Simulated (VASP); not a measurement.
# Ca3Mg (Pm-3m) in VASP: a series of runs

Ca3Mg is run at these levels: PBEsol; tasks: single point, relaxation of cell and atoms.

Program: VASP 6.6.1. These are calculated values, not measurements. Logs are shortened: lines on timing, memory, paths and dates and some standing lists are left out, and cuts for length are marked.

## (1) The cell of the first run

Symmetry: Pm-3m, No. 221, cubic system. Conventional cell: a = 5.190 Å, b = 5.190 Å, c = 5.190 Å, α = 90.00°, β = 90.00°, γ = 90.00°. Ca (site symmetry 4/mmm) has 8 Ca at 3.67 Å and 4 Mg at 3.67 Å within 4.8 Å. Mg (site symmetry m-3m) has 12 Ca at 3.67 Å within 4.8 Å.

## (2) Single point, PBEsol

INCAR reads:

```
ALGO = Normal ; EDIFF = 1E-7
ENCUT = 520 ; GGA = PS
ISIF = 2 ; ISMEAR = 0
LASPH = T ; LCHARG = F
LREAL = F ; LWAVE = F
NBANDS = 24 ; NELM = 100
PREC = Accurate ; SIGMA = 0.1
```

KPOINTS reads:

```
k-points
0
Gamma
  4 4 4
```

POSCAR reads:

```
Ca3Mg
1.0
    5.1902981848      0.0000000000      0.0000000000
    0.0000000000      5.1902981848      0.0000000000
    0.0000000000      0.0000000000      5.1902981848
Ca Mg
3 1
Direct
    0.5000000000      0.5000000000      0.0000000000
    0.5000000000      0.0000000000      0.5000000000
    0.0000000000      0.5000000000      0.5000000000
    0.0000000000      0.0000000000      0.0000000000
```

Potentials or basis: VASP PAW PBE potentials, release 64 (Ca_sv, Mg).

The run is started by

```
cat potpaw_PBE.64/Ca_sv/POTCAR potpaw_PBE.64/Mg/POTCAR > POTCAR
mpirun -np 1 vasp_std > vasp.out
```

OUTCAR:

```text
EDIFF = 1E-7
   ENCUT = 520
   GGA = PS
   ISIF = 2
   ISMEAR = 0
   LASPH = T
   LREAL = F
   NELM = 100
   PREC = Accurate

 ion  position               nearest neighbor table
   1  0.500  0.500  0.000-
   2  0.500  0.000  0.500-
   3  0.000  0.500  0.500-
   4  0.000  0.000  0.000-

  LATTYP: Found a simple cubic cell.
 ALAT       =     5.1902981848

  Lattice vectors:

 A1 = (   5.1902981848,   0.0000000000,   0.0000000000)
 A2 = (   0.0000000000,   5.1902981848,   0.0000000000)
 A3 = (   0.0000000000,   0.0000000000,   5.1902981848)

Analysis of symmetry for initial positions (statically):
=====================================================================
 Subroutine PRICEL returns:
 Original cell was already a primitive cell.

 Routine SETGRP: Setting up the symmetry group for a
 simple cubic supercell.

 Subroutine GETGRP returns: Found 48 space group operations
 (whereof 48 operations were pure point group operations)
 out of a pool of 48 trial point group operations.

The static configuration has the point symmetry O_h .

Analysis of symmetry for dynamics (positions and initial velocities):
=====================================================================
 Subroutine PRICEL returns:
 Original cell was already a primitive cell.

 Routine SETGRP: Setting up the symmetry group for a
 simple cubic supercell.

 Subroutine GETGRP returns: Found 48 space group operations
 (whereof 48 operations were pure point group operations)
 out of a pool of 48 trial point group operations.

The dynamic configuration has the point symmetry O_h .

 Subroutine INISYM returns: Found 48 space group operations
 (whereof 48 operations are pure point group operations),
 and found     1 'primitive' translations

----------------------------------------------------------------------------------------

                                     Primitive cell

  volume of cell :     139.8225

  direct lattice vectors                    reciprocal lattice vectors
     5.190298185  0.000000000  0.000000000     0.192667158  0.000000000  0.000000000
     0.000000000  5.190298185  0.000000000     0.000000000  0.192667158  0.000000000
     0.000000000  0.000000000  5.190298185     0.000000000  0.000000000  0.192667158

  length of vectors
     5.190298185  5.190298185  5.190298185     0.192667158  0.192667158  0.192667158

  position of ions in fractional coordinates (direct lattice)
     0.500000000  0.500000000  0.000000000
     0.500000000  0.000000000  0.500000000
     0.000000000  0.500000000  0.500000000
     0.000000000  0.000000000  0.000000000

  ion indices of the primitive-cell ions
   primitive index   ion index
                 1           1
                 2           2
                 3           3
                 4           4

----------------------------------------------------------------------------------------

 KPOINTS: k-points

Automatic generation of k-mesh.
 Grid dimensions read from file:
 generate k-points for:    4    4    4

 Generating k-lattice:

  Cartesian coordinates                     Fractional coordinates (reciprocal lattice)
     0.048166789  0.000000000  0.000000000     0.250000000  0.000000000  0.000000000
     0.000000000  0.048166789  0.000000000     0.000000000  0.250000000  0.000000000
     0.000000000  0.000000000  0.048166789     0.000000000  0.000000000  0.250000000

  Length of vectors
     0.048166789  0.048166789  0.048166789

  Shift w.r.t. Gamma in fractional coordinates (k-lattice)
     0.000000000  0.000000000  0.000000000

 Subroutine IBZKPT returns following result:
 ===========================================

 Found     10 irreducible k-points:

 Following reciprocal coordinates:
            Coordinates               Weight
  0.000000  0.000000  0.000000      1.000000
  0.250000  0.000000  0.000000      6.000000
  0.500000  0.000000  0.000000      3.000000
  0.250000  0.250000  0.000000     12.000000
  0.500000  0.250000  0.000000     12.000000
  0.500000  0.500000  0.000000      3.000000
  0.250000  0.250000  0.250000      8.000000
  0.500000  0.250000  0.250000     12.000000
  0.500000  0.500000  0.250000      6.000000
  0.500000  0.500000  0.500000      1.000000
   k-points           NKPTS =     10   k-points in BZ     NKDIM =     10   number of bands    NBANDS=     24
   number of dos      NEDOS =    301   number of ions     NIONS =      4
   total plane-waves  NPLWV =  64000
   dimension x,y,z NGX =    40 NGY =   40 NGZ =   40
   dimension x,y,z NGXF=    80 NGYF=   80 NGZF=   80
   ions per type =               3   1
   NGX,Y,Z   is equivalent  to a cutoff of  12.81, 12.81, 12.81 a.u.
   NGXF,Y,Z  is equivalent  to a cutoff of  25.62, 25.62, 25.62 a.u.
 SYSTEM =  unknown system
   PREC   = accura    normal or accurate (medium, high low for compatibility)
   ISTART =      0    job   : 0-new  1-cont  2-samecut
   ICHARG =      2    charge: 1-file 2-atom 10-const
   ISPIN  =      1    spin polarized calculation?
   LNONCOLLINEAR =      F non collinear calculations
   LSORBIT =      F    spin-orbit coupling
   LASPH  =      T    aspherical Exc in radial PAW
   ENCUT  =  520.0 eV  38.22 Ry    6.18 a.u.   9.65  9.65  9.65*2*pi/ulx,y,z
   NELM   =    100;   NELMIN=  2; NELMDL= -5     # of ELM steps
   EDIFF  = 0.1E-06   stopping-criterion for ELM
   LREAL  =      F    real-space projection
   EDIFFG = 0.1E-05   stopping-criterion for IOM
   NSW    =      0    number of steps for IOM
   IBRION =     -1    ionic relax: 0-MD 1-quasi-New 2-CG
   NFREE  =      0    steps in history (QN), initial steepest desc. (CG)
   ISIF   =      2    stress and relaxation
   ISYM   =      2    0-nonsym 1-usesym 2-fastsym
   POTIM  = 0.5000    time-step for ionic-motion
   TEBEG  =    0.0;   TEEND  =   0.0 temperature during run
   PSTRESS=    0.0 pullay stress
   NELECT =      32.0000    total number of electrons
   NUPDOWN=      -1.0000    fix difference up-down
   EMIN   =  10.00;   EMAX   =-10.00  energy-range for DOS
   EFERMI =   0.00;   METHOD = LEGACY
   ISMEAR =     0;   SIGMA  =   0.10  broadening in eV -4-tet -1-fermi 0-gaus
   EFERMI_NEDOS =   21; number of points for ismear=-14 and -15
   IALGO  =     38    algorithm
   IMIX   =      4    mixing-type and parameters
     AMIX     =   0.40;   BMIX     =  1.00
     AMIX_MAG =   1.60;   BMIX_MAG =  1.00
  volume/ion in A,a.u.               =      34.96       235.89
  Fermi-wavevector in a.u.,A,eV,Ry     =   1.001381  1.892335 13.643421  1.002763
  Thomas-Fermi vector in A             =   2.133799
   LORBIT       =      0    0 simple, 1 ext, 2 COOP (PROOUT), +10 PAW based schemes
   GGA     = PS    functional components
   LHFCALC =     F    Hartree Fock is set to
   AEXX    =    0.0000 exact exchange contribution
   IVDW    =     0    specifies the selected vdW correction
   LEPSILON=     F    determine dielectric tensor
   LRPA    =     F    only Hartree local field effects (RPA)
 non-spin polarized calculation
 Gauss-broadening in eV      SIGMA  =   0.10
  energy-cutoff  :      520.00
  volume of cell :      139.82
 maximum number of plane-waves:      3840
 NGX is ok and might be reduce to    40
   NGX = 19   NGY = 19   NGZ = 19

 number of electron      32.0000015 magnetization

 Free energy of the ion-electron system (eV)
  ---------------------------------------------------
  ext. energy  EPLUGINS =         0.00000000
  ---------------------------------------------------
  free energy    TOTEN  =        -8.24439711 eV

  energy without entropy =       -8.22140475  energy(sigma->0) =       -8.23290093

 E-fermi :   2.1977     XC(G=0):  -8.1554

 val. band max:        2.1124114984   @ k =   0.5000   0.0000   0.0000
 cond. band min:       2.1979091333   @ k =   0.5000   0.5000   0.2500
 fundamental gap:      0.0854976349
 Fermi energy:         2.1976808048

 k-point     1 :       0.0000    0.0000    0.0000
  band No.  band energies     occupation
      1     -39.4102      2.00000
      2     -39.3778      2.00000
      3     -39.3778      2.00000
      4     -20.5684      2.00000
      5     -20.5684      2.00000
      6     -20.5684      2.00000
[... 16 lines left out ...]
     23       5.3572      0.00000
     24       5.3572      0.00000

 k-point     2 :       0.2500    0.0000    0.0000
  band No.  band energies     occupation
      1     -39.4060      2.00000
      2     -39.3819      2.00000
      3     -39.3778      2.00000
      4     -20.5540      2.00000
      5     -20.5540      2.00000
      6     -20.5446      2.00000
[... 16 lines left out ...]
     23       5.0411      0.00000
     24       5.4455      0.00000

 k-point     3 :       0.5000    0.0000    0.0000
  band No.  band energies     occupation
      1     -39.3993      2.00000
      2     -39.3886      2.00000
      3     -39.3778      2.00000
      4     -20.5344      2.00000
      5     -20.5344      2.00000
      6     -20.4923      2.00000
[... 16 lines left out ...]
     23       4.6220      0.00000
     24       4.6590      0.00000

 k-point     4 :       0.2500    0.2500    0.0000
  band No.  band energies     occupation
      1     -39.4024      2.00000
      2     -39.3832      2.00000
      3     -39.3801      2.00000
      4     -20.5622      2.00000
      5     -20.5385      2.00000
      6     -20.5123      2.00000
[... 16 lines left out ...]
     23       4.7100      0.00000
     24       5.4027      0.00000

 k-point     5 :       0.5000    0.2500    0.0000
  band No.  band energies     occupation
      1     -39.3962      2.00000
      2     -39.3885      2.00000
      3     -39.3809      2.00000
      4     -20.5440      2.00000
      5     -20.5314      2.00000
      6     -20.5161      2.00000
[... 73 lines left out ...]
 k-point     8 :       0.5000    0.2500    0.2500
  band No.  band energies     occupation
      1     -39.3939      2.00000
      2     -39.3885      2.00000
      3     -39.3831      2.00000
      4     -20.5816      2.00000
      5     -20.5343      2.00000
      6     -20.5261      2.00000
[... 16 lines left out ...]
     23       4.8462      0.00000
     24       5.1208      0.00000

 k-point     9 :       0.5000    0.5000    0.2500
  band No.  band energies     occupation
      1     -39.3885      2.00000
      2     -39.3885      2.00000
      3     -39.3885      2.00000
      4     -20.5991      2.00000
      5     -20.5532      2.00000
      6     -20.5298      2.00000
[... 16 lines left out ...]
     23       4.8211      0.00000
     24       4.9138      0.00000

 k-point    10 :       0.5000    0.5000    0.5000
  band No.  band energies     occupation
      1     -39.3884      2.00000
      2     -39.3884      2.00000
      3     -39.3884      2.00000
      4     -20.6288      2.00000
      5     -20.5530      2.00000
      6     -20.5530      2.00000
[... 16 lines left out ...]
     23       4.5876      0.00000
     24       5.1331      0.00000

------------------------ aborting loop because EDIFF is reached ----------------------------------------

  FORCE on cell =-STRESS in cart. coord.  units (eV):
  Direction    XX          YY          ZZ          XY          YZ          ZX
  --------------------------------------------------------------------------------------
  -------------------------------------------------------------------------------------
  Total        0.0491339      0.0491339      0.0491339      0.0000000     -0.0000000      0.0000000
  in kB        0.5630088      0.5630088      0.5630088      0.0000000     -0.0000000      0.0000000
  external PRESSURE =       0.5630088 kB  Pullay stress =       0.0000000 kB

 VOLUME and BASIS-vectors are now :
 -----------------------------------------------------------------------------
  energy-cutoff  :      520.00
  volume of cell :      139.82
      direct lattice vectors                 reciprocal lattice vectors
     5.190298185  0.000000000  0.000000000     0.192667158  0.000000000  0.000000000
     0.000000000  5.190298185  0.000000000     0.000000000  0.192667158  0.000000000
     0.000000000  0.000000000  5.190298185     0.000000000  0.000000000  0.192667158

 POSITION                                       TOTAL-FORCE (eV/Angst)
 -----------------------------------------------------------------------------------
      2.59515      2.59515      0.00000         0.000000      0.000000      0.000000
      2.59515      0.00000      2.59515         0.000000      0.000000      0.000000
      0.00000      2.59515      2.59515         0.000000      0.000000      0.000000
      0.00000      0.00000      0.00000         0.000000      0.000000      0.000000
 -----------------------------------------------------------------------------------
    total drift:                                0.000000     -0.000000     -0.000000

  FREE ENERGIE OF THE ION-ELECTRON SYSTEM (eV)
  ---------------------------------------------------
  free  energy   TOTEN  =        -8.2443971069 eV

  energy  without entropy=       -8.2214047490  energy(sigma->0) =       -8.23290093
```

Run time: 19 s. Hardware: 1 thread of AMD EPYC 9R45 (Zen 5), shared host; peak memory 0.22 GiB.

Results:

```
Free energy            : -8.2444 eV
Pressure               : 0.1 GPa
Band gap on the k mesh : zero (bands 16 and 17 overlap by 0.82 eV)
```

Levels at points of the mesh, in eV from the Fermi level:
| k point | band 12 | band 13 | band 14 | band 15 | band 16 | band 17 | band 18 | band 19 | band 20 | band 21 |
| --- | --- | --- | --- | --- | --- | --- | --- | --- | --- | --- |
| (0.00, 0.00, 0.00) | -22.59 | -4.67 | -1.06 | 0.04 | 0.04 | 0.88 | 0.88 | 0.88 | 0.89 | 0.89 |
| (0.50, 0.00, 0.00) | -22.61 | -3.40 | -2.92 | -0.09 | 0.37 | 0.37 | 0.96 | 1.31 | 1.37 | 1.37 |
| (0.50, 0.50, 0.00) | -22.59 | -2.51 | -1.75 | -1.75 | -1.27 | 0.49 | 1.06 | 1.46 | 1.46 | 1.76 |
| (0.50, 0.50, 0.50) | -22.59 | -2.27 | -0.66 | -0.66 | -0.66 | -0.41 | -0.41 | -0.41 | 0.09 | 2.39 |

Caveat: the PAW data sets were made with another functional, which shifts forces and pressure a little.

## (3) Relaxation of cell and atoms, PBEsol

This run uses another cell than the first one, of 36.98 Å³/atom.

INCAR reads:

```
SYSTEM = Ca3Mg
PREC     = Accurate       ! precision mode
ENCUT    = 600            ! plane-wave cutoff, eV
EDIFF    = 1E-7           ! SCF threshold, eV
ISMEAR   = 0              ! smearing method
SIGMA    = 0.1            ! smearing width, eV
LREAL    = .FALSE.        ! projectors in reciprocal space
LASPH    = .TRUE.         ! aspherical terms in the spheres
NELM     = 100            ! most SCF steps
ALGO     = Normal         ! electronic algorithm
ISIF     = 3              ! what is computed and relaxed
LWAVE    = .FALSE.        ! write WAVECAR
LCHARG   = .FALSE.        ! write CHGCAR
GGA      = PS             ! functional
IBRION   = 2              ! ionic algorithm
NSW      = 80             ! ionic steps
EDIFFG   = -0.03          ! ionic threshold
```

KPOINTS reads:

```
Automatic mesh
0
G
  4 4 4
  0 0 0
```

POSCAR reads:

```
Ca3Mg
1.0
    5.2888130000      0.0000000000      0.0000000000
    0.0000000000      5.2888130000      0.0000000000
    0.0000000000      0.0000000000      5.2888130000
Ca Mg
3 1
Direct
    0.5000000000      0.5000000000      0.0000000000
    0.5000000000      0.0000000000      0.5000000000
    0.0000000000      0.5000000000      0.5000000000
    0.0000000000      0.0000000000      0.0000000000
```

Potentials or basis: VASP PAW PBE potentials, release 64 (Ca_sv, Mg).

The run is started by

```
cat potpaw_PBE.64/Ca_sv/POTCAR potpaw_PBE.64/Mg/POTCAR > POTCAR
mpirun -np 1 vasp_std > vasp.out
```

Wall time 53 s (1 thread of AMD EPYC 9R45 (Zen 5), shared host); peak memory 0.25 GiB.

It converged, with:

```yaml
Free_energy: -8.2455 eV
Relaxed_volume: 35.11 Å³/atom
Relaxed_cell: a = 5.198 Å, b = 5.198 Å, c = 5.198 Å, α = 90.00°, β = 90.00°, γ = 90.00°
Space_group_after_relaxing_to_0.1_Å: Pm-3m (No. 221)
Energy_gained_by_relaxing: 6.3 meV/atom
Ionic_steps: 3
Pressure_after_relaxing: 0.0 GPa
Band_gap_on_the_k_mesh: zero (bands 16 and 17 overlap by 0.82 eV)
```

The path:
```
step  energy change (eV)  largest force (eV/Å)  pressure (GPa)  volume (Å³)
   1              0.0000                0.0000           -1.02       147.94
   2             -0.0221                0.0000           -0.38       142.95
   3             -0.0253                0.0000           -0.01       140.42
```

Final structure:
```
Ca Mg
1.0
     5.19769    0.00000    0.00000
     0.00000    5.19769    0.00000
     0.00000    0.00000    5.19769
Ca Mg
3 1
Direct
  0.50000 0.50000 0.00000
  0.50000 0.00000 0.50000
  0.00000 0.50000 0.50000
  0.00000 0.00000 0.00000
```

Levels at points of the mesh, in eV from the Fermi level:
| k point | band 14 | band 15 | band 16 | band 17 | band 18 | band 19 |
| --- | --- | --- | --- | --- | --- | --- |
| (0.00, 0.00, 0.00) | -1.05 | 0.04 | 0.04 | 0.88 | 0.88 | 0.88 |
| (0.50, 0.00, 0.00) | -2.91 | -0.08 | 0.37 | 0.37 | 0.96 | 1.31 |
| (0.50, 0.50, 0.00) | -1.75 | -1.75 | -1.27 | 0.49 | 1.05 | 1.46 |
| (0.50, 0.50, 0.50) | -0.67 | -0.67 | -0.67 | -0.41 | -0.41 | -0.41 |

Caveat: the highest band is partly filled, so the run has too few bands; the PAW data sets were made with another functional, which shifts forces and pressure a little.

The gap in the log of VASP goes by the Fermi energy; the results here count the filled bands.